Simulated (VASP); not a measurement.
# SrNi2As2: input slips in a relaxation and what they do, part 2 of 3

Aim: see how common mistakes in a VASP relaxation show up, on SrNi2As2. The starting structure is a computed structure from the Materials Project. The first relaxation on each setting starts from this cell expanded by 3 % in volume.

VASP 6.6.1.

Results so far: reference 17.17 Å³ an atom.

### Step 3. Relaxation with a smearing far too wide

Level of this step: PBEsol, spin-polarised from a ferromagnetic start; plane waves and PAW (Sr_sv, As, Ni) (VASP).

A slip made on purpose: a smearing far too wide. Against step 2 the input has ISMEAR = 0 and SIGMA = 2 (also changed: NELM).

Input file INCAR:

```
SYSTEM = SrNi2As2
PREC = Accurate
ENCUT = 450
EDIFF = 1E-06
NELM = 60
ISMEAR = 0
SIGMA = 2
LREAL = .FALSE.
ALGO = Normal
GGA = PS
NBANDS = 30
ISPIN = 2
MAGMOM = 0 0 0 1 1
LASPH = .TRUE.
LMAXMIX = 4
LORBIT = 11
LWAVE = .FALSE.
LCHARG = .FALSE.
KPAR = 16
IBRION = 2
NSW = 50
ISIF = 3
EDIFFG = -0.006
```

Input file POSCAR:

```
SrNi2As2
1.0
    0.0000000000     -4.1135873500      0.0000000000
   -4.1135873500      0.0000000000      0.0000000000
    2.0567936750     -2.0567936750     -5.5500155094
Sr As Ni
1 2 2
Direct
    0.0000000000      0.0000000000      0.0000000000
    0.3547267700      0.6452732300      0.2905464600
    0.6452732300      0.3547267700      0.7094535400
    0.2500000000      0.2500000000      0.5000000000
    0.7500000000      0.7500000000      0.5000000000
```

Input file KPOINTS:

```
Automatic mesh
0
Gamma
8 8 8
0 0 0
```

Potentials, in the order of the species: Sr_sv, As and Ni (PBE family, release 64).

Command:

```bash
> mpirun -np 16 vasp_std
```

The program printed:

```text
[banner, memory and clock lines left out]
running   16 mpi-ranks, on    1 nodes
[...]
[... a notice as in an earlier step ...]

 [... a notice as in an earlier step ...]

 LDA part: xc-table for (Slater+PW92), standard interpolation
 POSCAR, INCAR and KPOINTS ok, starting setup
[...]
entering main loop
       N       E                     dE             d eps       ncg     rms          rms(c)
DAV:   1     0.259888617788E+03    0.25989E+03   -0.16275E+04  7080   0.126E+03
DAV:   2    -0.130598444677E+02   -0.27295E+03   -0.25983E+03  7368   0.299E+02
DAV:   3    -0.339786202737E+02   -0.20919E+02   -0.20216E+02  8542   0.923E+01
DAV:   4    -0.348056314716E+02   -0.82701E+00   -0.81759E+00 11536   0.157E+01
[...]
DAV:  16    -0.308275809494E+02   -0.10771E-05   -0.62566E-06  8622   0.141E-02    0.379E-02
DAV:  17    -0.308275779057E+02    0.30436E-05   -0.67600E-06  7296   0.385E-02    0.644E-03
DAV:  18    -0.308275779982E+02   -0.92441E-07   -0.92616E-07  4194   0.628E-03
   1 F= -.30827578E+02 E0= -.27858237E+02  d E =-.308276E+02  mag=    -0.0001
[... from here on, the cycles between the ionic steps are left out ...]
   2 F= -.30863884E+02 E0= -.27810986E+02  d E =-.363060E-01  mag=     0.0000
   3 F= -.30867139E+02 E0= -.27783764E+02  d E =-.395615E-01  mag=    -0.0000
   5 F= -.30907580E+02 E0= -.27862976E+02  d E =-.404407E-01  mag=    -0.0000
   7 F= -.30908325E+02 E0= -.27860853E+02  d E =-.411857E-01  mag=    -0.0000
   9 F= -.30908264E+02 E0= -.27859383E+02  d E =-.411244E-01  mag=    -0.0000
  11 F= -.30914877E+02 E0= -.27858529E+02  d E =-.661331E-02  mag=     0.0000
  13 F= -.30916502E+02 E0= -.27854647E+02  d E =-.823848E-02  mag=    -0.0000
  15 F= -.30917373E+02 E0= -.27834556E+02  d E =-.870598E-03  mag=    -0.0000
  17 F= -.30917266E+02 E0= -.27826322E+02  d E =-.763846E-03  mag=     0.0000
  19 F= -.30917368E+02 E0= -.27832123E+02  d E =-.865428E-03  mag=    -0.0000
  21 F= -.30917512E+02 E0= -.27838887E+02  d E =-.144227E-03  mag=    -0.0000
  23 F= -.30917628E+02 E0= -.27832727E+02  d E =-.115558E-03  mag=    -0.0000
  25 F= -.30917541E+02 E0= -.27835863E+02  d E =0.959908E-04  mag=    -0.0000
  26 F= -.30917619E+02 E0= -.27834582E+02  d E =0.177565E-04  mag=    -0.0000
[...]
reached required accuracy - stopping structural energy minimisation
```

Wall time 5.8 min (16 MPI ranks of Intel Xeon 6975P-C (Granite Rapids), shared host); peak memory 7.1 GiB.

Parts of OUTCAR (step 3):

```text
  Total        0.0229485      0.0229485      0.0297859      0.0000000      0.0000000      0.0000000
  in kB        0.3926158      0.3926158      0.5095951      0.0000000      0.0000000      0.0000000
  external PRESSURE =       0.4316089 kB  Pullay stress =       0.0000000 kB

 POSITION                                       TOTAL-FORCE (eV/Angst)
 -----------------------------------------------------------------------------------
      0.00000     -0.00000     -0.00000         0.000000      0.000000      0.000000
     -1.99832     -1.99832     -1.60483         0.000000     -0.000000     -0.003327
      0.00000     -3.99663     -4.25801        -0.000000      0.000000      0.003327
      0.00000     -1.99832     -2.93142        -0.000000     -0.000000      0.000000
     -1.99832     -3.99663     -2.93142         0.000000      0.000000     -0.000000
 -----------------------------------------------------------------------------------
    total drift:                                0.000000     -0.000000     -0.000000

  FREE ENERGIE OF THE ION-ELECTRON SYSTEM (eV)
  ---------------------------------------------------
  free  energy   TOTEN  =       -30.9176189976 eV

  energy  without entropy=      -24.7515456348  energy(sigma->0) =      -27.83458232

 magnetization (x)
# of ion       s       p       d       tot
------------------------------------------
    1       -0.000   0.000   0.000  -0.000
    2       -0.000   0.000  -0.000   0.000
    3       -0.000   0.000  -0.000   0.000
    4       -0.000  -0.000  -0.000  -0.000
    5       -0.000  -0.000  -0.000  -0.000
--------------------------------------------------
tot         -0.000   0.000  -0.000  -0.000

[... 2 parts as in an earlier step ...]

[... 2 further parts left out ...]
[key lines of the parts left out:]
E-fermi :   5.8098
```

The log as kept lacks single lines of electronic cycles.

With a smearing far too wide the cell ends at 18.730 Å³ an atom, +9.07 % from the reference, a by -2.9 % and c by +15.7 %.

### Step 4. Relaxation with a loose energy criterion for the relaxation

A slip made on purpose: a loose energy criterion for the relaxation. Against step 2 the input has EDIFFG = 0.1 (also changed: NELM).

INCAR, as its differences from that of step 3:

```diff
@@ -5,4 +5,4 @@
 NELM = 60
-ISMEAR = 0
-SIGMA = 2
+ISMEAR = 1
+SIGMA = 0.15
 LREAL = .FALSE.
@@ -22,2 +22,2 @@
 ISIF = 3
-EDIFFG = -0.006
+EDIFFG = 0.1
```

POSCAR is that of step 3.

KPOINTS is that of step 3.

Command:

```bash
> mpirun -np 16 vasp_std
```

The program printed:

```text
[... set-up lines as in an earlier step ...]
 entering main loop
       N       E                     dE             d eps       ncg     rms          rms(c)
DAV:   1     0.262369314867E+03    0.26237E+03   -0.16275E+04  7080   0.126E+03
DAV:   2    -0.950001414603E+01   -0.27187E+03   -0.25951E+03  7368   0.299E+02
DAV:   3    -0.297946779051E+02   -0.20295E+02   -0.19726E+02  8542   0.916E+01
DAV:   4    -0.305632722840E+02   -0.76859E+00   -0.76267E+00 11536   0.154E+01
[...]
DAV:  15    -0.277454084691E+02    0.32209E-04   -0.11647E-04 11056   0.113E-01    0.293E-02
DAV:  16    -0.277454084091E+02    0.59940E-07   -0.27716E-05 11004   0.392E-02    0.175E-02
DAV:  17    -0.277454084673E+02   -0.58169E-07   -0.22645E-06  5844   0.125E-02
   1 F= -.27745408E+02 E0= -.27746117E+02  d E =-.277454E+02  mag=    -0.0007
[...]
N       E                     dE             d eps       ncg     rms          rms(c)
DAV:   1    -0.317864100600E+02   -0.40410E+01   -0.42151E+01  7932   0.715E+01    0.216E+01
[...]
DAV:  13    -0.277790197681E+02    0.33405E-06   -0.73459E-07  4086   0.706E-03
   2 F= -.27779020E+02 E0= -.27779537E+02  d E =-.336113E-01  mag=    -0.0000
 trial-energy change:   -0.033611  1 .order   -0.026797   -0.203884    0.150291
 step:   0.6033(harm=  0.5757)  dis= 0.00454  next Energy=   -27.808405 (dE=-0.630E-01)
[...]
N       E                     dE             d eps       ncg     rms          rms(c)
DAV:   1    -0.283679661775E+02   -0.58895E+00   -0.61765E+00  7824   0.296E+01    0.689E+00
DAV:   2    -0.293715000707E+02   -0.10035E+01   -0.11009E+01  8532   0.478E+01    0.113E+01
DAV:   3    -0.278424638865E+02    0.15290E+01   -0.56981E+00  8552   0.305E+01    0.195E+00
DAV:   4    -0.278138942329E+02    0.28570E-01   -0.21479E-01  9592   0.366E+00    0.120E+00
[...]
DAV:   8    -0.278086057310E+02   -0.14544E-04   -0.59034E-05 10568   0.557E-02    0.580E-02
DAV:   9    -0.278085965223E+02    0.92088E-05   -0.51091E-05 11622   0.665E-02    0.972E-03
DAV:  10    -0.278085969970E+02   -0.47478E-06   -0.35273E-06  7960   0.107E-02
   3 F= -.27808597E+02 E0= -.27809203E+02  d E =-.631885E-01  mag=     0.0000
[...]
reached required accuracy - stopping structural energy minimisation
```

The job ended after 50 s (16 MPI ranks; peak memory 6.8 GiB).

From OUTCAR (step 4):

```text
  Total        0.1346817      0.1346817     -0.4674347      0.0000000      0.0000000      0.0000000
  in kB        2.4068586      2.4068586     -8.3533901      0.0000000      0.0000000      0.0000000
  external PRESSURE =      -1.1798910 kB  Pullay stress =       0.0000000 kB

 POSITION                                       TOTAL-FORCE (eV/Angst)
 -----------------------------------------------------------------------------------
      0.00000     -0.00000      0.00000         0.000000      0.000000      0.000000
     -2.02520     -2.02520     -1.59216         0.000000     -0.000000      0.258615
      0.00000     -4.05041     -3.87261        -0.000000      0.000000     -0.258615
      0.00000     -2.02520     -2.73238        -0.000000     -0.000000      0.000000
     -2.02520     -4.05041     -2.73238         0.000000     -0.000000     -0.000000
 -----------------------------------------------------------------------------------
    total drift:                                0.000000     -0.000000     -0.000000

  FREE ENERGIE OF THE ION-ELECTRON SYSTEM (eV)
  ---------------------------------------------------
  free  energy   TOTEN  =       -27.8085969970 eV

  energy  without entropy=      -27.8104140471  energy(sigma->0) =      -27.80920268

 magnetization (x)
# of ion       s       p       d       tot
------------------------------------------
    1        0.000  -0.000   0.000   0.000
    2       -0.000   0.000   0.000   0.000
    3       -0.000   0.000   0.000   0.000
    4        0.000   0.000   0.000   0.000
    5        0.000   0.000   0.000   0.000
--------------------------------------------------
tot          0.000   0.000   0.000   0.000

[... 2 parts as in an earlier step ...]

[... 2 further parts left out ...]
[key lines of the parts left out:]
E-fermi :   6.0891
```

With a loose energy criterion for the relaxation the cell ends at 17.931 Å³ an atom, +4.42 % from the reference, a by -1.6 % and c by +7.8 %.

### Step 5. Relaxation with a k mesh far too coarse

A slip made on purpose: a k mesh far too coarse. Against step 2 the input has a 1×1×1 mesh (also changed: NELM, NCORE and KPAR).

INCAR, as its differences from that of step 4:

```diff
@@ -18,3 +18,3 @@
 LCHARG = .FALSE.
-KPAR = 16
+NCORE = 4
 IBRION = 2
@@ -22,2 +22,2 @@
 ISIF = 3
-EDIFFG = 0.1
+EDIFFG = -0.006
```

POSCAR is that of step 4.

Input file KPOINTS:

```
Automatic mesh
0
Gamma
1 1 1
0 0 0
```

Command:

```bash
> mpirun -np 16 vasp_std
```

The program printed:

```text
[banner, memory and clock lines left out]
running   16 mpi-ranks, on    1 nodes
[...]
[... a notice as in an earlier step ...]

 LDA part: xc-table for (Slater+PW92), standard interpolation
|                                                                             |
|           W    W    AA    RRRRR   N    N  II  N    N   GGGG   !!!           |
|           W    W   A  A   R    R  NN   N  II  NN   N  G    G  !!!           |
|           W    W  A    A  R    R  N N  N  II  N N  N  G       !!!           |
|           W WW W  AAAAAA  RRRRR   N  N N  II  N  N N  G  GGG   !            |
|           WW  WW  A    A  R   R   N   NN  II  N   NN  G    G                |
|           W    W  A    A  R    R  N    N  II  N    N   GGGG   !!!           |
|                                                                             |
|     The number of bands has been changed from the values supplied in        |
|     The orbitals not found in the WAVECAR file will be initialized with     |
|     random numbers, which is usually adequate. For correlated               |
[...]
[... from here on, the cycles between the ionic steps are left out ...]
   2 F= -.22763838E+02 E0= -.22737483E+02  d E =-.785534E+00  mag=     1.1761
   3 F= -.23222426E+02 E0= -.23211512E+02  d E =-.124412E+01  mag=    -2.0008
   4 F= -.23225560E+02 E0= -.23214778E+02  d E =-.124726E+01  mag=    -2.0023
   5 F= -.23316967E+02 E0= -.23302328E+02  d E =-.914065E-01  mag=    -2.0007
   6 F= -.23317042E+02 E0= -.23302228E+02  d E =-.914813E-01  mag=    -2.0006
   7 F= -.23318833E+02 E0= -.23304593E+02  d E =-.179106E-02  mag=    -2.0007
   8 F= -.23319029E+02 E0= -.23305133E+02  d E =-.198734E-02  mag=    -2.0007
   9 F= -.23318970E+02 E0= -.23306640E+02  d E =0.586330E-04  mag=    -2.0009
  10 F= -.23319355E+02 E0= -.23306176E+02  d E =-.325850E-03  mag=    -2.0008
  11 F= -.23319354E+02 E0= -.23306240E+02  d E =-.325531E-03  mag=    -2.0008
  12 F= -.23319357E+02 E0= -.23306220E+02  d E =-.327772E-03  mag=    -2.0008
  13 F= -.23319356E+02 E0= -.23306226E+02  d E =-.326929E-03  mag=    -2.0008
  14 F= -.23319356E+02 E0= -.23306225E+02  d E =-.327348E-03  mag=    -2.0008
  15 F= -.23319419E+02 E0= -.23306287E+02  d E =-.628298E-04  mag=    -2.0008
  16 F= -.23319424E+02 E0= -.23306304E+02  d E =-.679827E-04  mag=    -2.0008
[...]
reached required accuracy - stopping structural energy minimisation
```

It took 45 s on 16 MPI ranks; peak memory 1.8 GiB.

OUTCAR, selected parts (step 5):

```text
  Total       -0.0177245     -0.0177245     -0.0072341      0.0000000      0.0000000      0.0000000
  in kB       -0.3327408     -0.3327408     -0.1358043      0.0000000      0.0000000      0.0000000
  external PRESSURE =      -0.2670953 kB  Pullay stress =       0.0000000 kB

 POSITION                                       TOTAL-FORCE (eV/Angst)
 -----------------------------------------------------------------------------------
     -0.00000     -0.00000     -0.00000        -0.000000     -0.000000      0.000000
     -2.14150     -2.14150     -1.29723         0.000000     -0.000000     -0.001914
      0.00000     -4.28300     -3.35523        -0.000000      0.000000      0.001914
      0.00000     -2.14150     -2.32623        -0.000000      0.000000      0.000000
     -2.14150     -4.28300     -2.32623         0.000000     -0.000000      0.000000
 -----------------------------------------------------------------------------------
    total drift:                               -0.000000     -0.000000     -0.000000

  FREE ENERGIE OF THE ION-ELECTRON SYSTEM (eV)
  ---------------------------------------------------
  free  energy   TOTEN  =       -23.3194242629 eV

  energy  without entropy=      -23.2800634772  energy(sigma->0) =      -23.30630400

 magnetization (x)
# of ion       s       p       d       tot
------------------------------------------
    1       -0.002  -0.008  -0.208  -0.218
    2        0.003  -0.134  -0.015  -0.146
    3        0.003  -0.134  -0.015  -0.146
    4       -0.005  -0.070  -0.170  -0.245
    5       -0.005  -0.070  -0.170  -0.245
--------------------------------------------------
tot         -0.006  -0.416  -0.579  -1.001

[... 1 part as in an earlier step ...]

[... 3 further parts left out ...]
[key lines of the parts left out:]
E-fermi :   6.7516
```

With a k mesh far too coarse the cell ends at 17.069 Å³ an atom, -0.60 % from the reference, a by +4.1 % and c by -8.2 %.

### Step 6. Relaxation with a leftover external pressure of 100 kbar

A slip made on purpose: a leftover external pressure of 100 kbar. Against step 2 the input has PSTRESS = 100 (also changed: NELM).

INCAR, as its differences from that of step 5:

```diff
@@ -18,3 +18,3 @@
 LCHARG = .FALSE.
-NCORE = 4
+KPAR = 16
 IBRION = 2
@@ -23 +23,2 @@
 EDIFFG = -0.006
+PSTRESS = 100
```

POSCAR is that of step 5.

Input file KPOINTS:

```
Automatic mesh
0
Gamma
8 8 8
0 0 0
```

Command:

```bash
> mpirun -np 16 vasp_std
```

The program printed:

```text
[... set-up lines as in an earlier step ...]
 entering main loop
       N       E                     dE             d eps       ncg     rms          rms(c)
[... 17 cycles as in an earlier step ...]
   1 F= -.21883689E+02 E0= -.21884397E+02  d E =-.218837E+02  mag=    -0.0007
[... from here on, the cycles between the ionic steps are left out ...]
   2 F= -.21764679E+02 E0= -.21763789E+02  d E =0.119010E+00  mag=     0.0000
   3 F= -.22454140E+02 E0= -.22454351E+02  d E =-.570451E+00  mag=     0.0000
   4 F= -.22454501E+02 E0= -.22454695E+02  d E =-.570812E+00  mag=    -0.0000
   5 F= -.22564005E+02 E0= -.22563315E+02  d E =-.109504E+00  mag=    -0.0000
   6 F= -.22719145E+02 E0= -.22719631E+02  d E =-.264644E+00  mag=    -0.0000
   7 F= -.22720326E+02 E0= -.22720221E+02  d E =-.265826E+00  mag=     0.0000
   8 F= -.22724092E+02 E0= -.22724231E+02  d E =-.269591E+00  mag=     0.0000
   9 F= -.22749056E+02 E0= -.22749203E+02  d E =-.249646E-01  mag=     0.0000
  10 F= -.22749251E+02 E0= -.22749428E+02  d E =-.251592E-01  mag=     0.0000
  11 F= -.22754289E+02 E0= -.22755273E+02  d E =-.503835E-02  mag=    -0.0000
  12 F= -.22759149E+02 E0= -.22759834E+02  d E =-.989836E-02  mag=     0.0000
  13 F= -.22762275E+02 E0= -.22763273E+02  d E =-.312575E-02  mag=    -0.0000
  14 F= -.22762328E+02 E0= -.22763305E+02  d E =-.317888E-02  mag=    -0.0000
  15 F= -.22762302E+02 E0= -.22763255E+02  d E =-.315309E-02  mag=    -0.0000
  16 F= -.22762008E+02 E0= -.22763010E+02  d E =0.294825E-03  mag=    -0.0000
  17 F= -.22762384E+02 E0= -.22763352E+02  d E =-.818752E-04  mag=    -0.0000
  18 F= -.22762453E+02 E0= -.22763434E+02  d E =-.683444E-04  mag=     0.0000
  19 F= -.22762462E+02 E0= -.22763441E+02  d E =-.772780E-04  mag=     0.0000
  20 F= -.22762461E+02 E0= -.22763439E+02  d E =-.770382E-04  mag=    -0.0000
  21 F= -.22762478E+02 E0= -.22763439E+02  d E =-.164675E-04  mag=     0.0000
 trial-energy change:   -0.000016  1 .order   -0.000027   -0.000057    0.000003
 step:   0.7586(harm=  0.9507)  dis= 0.00067  next Energy=   -22.762478 (dE=-0.169E-04)
 reached required accuracy - stopping structural energy minimisation
```

Elapsed: 5 min, on 16 MPI ranks; peak memory 7.2 GiB; 63 min of CPU time.

Parts of OUTCAR (step 6):

```text
  Total        4.8736791      4.8736791      4.9170050      0.0000000      0.0000000      0.0000000
  in kB       99.6941506     99.6941506    100.5804106      0.0000000      0.0000000      0.0000000
  external PRESSURE =      -0.0104294 kB  Pullay stress =     100.0000000 kB

 POSITION                                       TOTAL-FORCE (eV/Angst)
 -----------------------------------------------------------------------------------
     -0.00000     -0.00000     -0.00000        -0.000000      0.000000      0.000000
     -2.00951     -2.00951     -1.28653        -0.000000      0.000000     -0.003482
      0.00000     -4.01902     -3.56253        -0.000000      0.000000      0.003482
      0.00000     -2.00951     -2.42453        -0.000000     -0.000000      0.000000
     -2.00951     -4.01902     -2.42453         0.000000     -0.000000      0.000000
 -----------------------------------------------------------------------------------
    total drift:                                0.000000     -0.000000     -0.000000

  FREE ENERGIE OF THE ION-ELECTRON SYSTEM (eV)
  ---------------------------------------------------
  free  energy   TOTEN  =       -27.6511087082 eV

  energy  without entropy=      -27.6539926836  energy(sigma->0) =      -27.65207003

 magnetization (x)
# of ion       s       p       d       tot
------------------------------------------
    1       -0.000   0.000   0.000  -0.000
    2        0.000   0.000   0.000   0.000
    3        0.000   0.000   0.000   0.000
    4        0.000   0.000  -0.000   0.000
    5        0.000   0.000  -0.000   0.000
--------------------------------------------------
tot         -0.000   0.000  -0.000   0.000

[... 2 parts as in an earlier step ...]

[... 2 further parts left out ...]
[key lines of the parts left out:]
E-fermi :   7.3446
```

With a leftover external pressure of 100 kbar the cell ends at 15.665 Å³ an atom, -8.77 % from the reference.

(Part 2 of 3 ends here.)

[Lines on the potential files, build, host, timing and source positions are cut from VASP's logs without a mark.]

[Logs are printed without paths, hosts, clocks, repeated set-up lines and the standing remarks that a program may print on its own settings, such as how far it seeks lower states.]

[Hosts, paths, dates, database ids (printed as entryN), source tags and the programs' standing remarks are cut or masked in the printed files.]
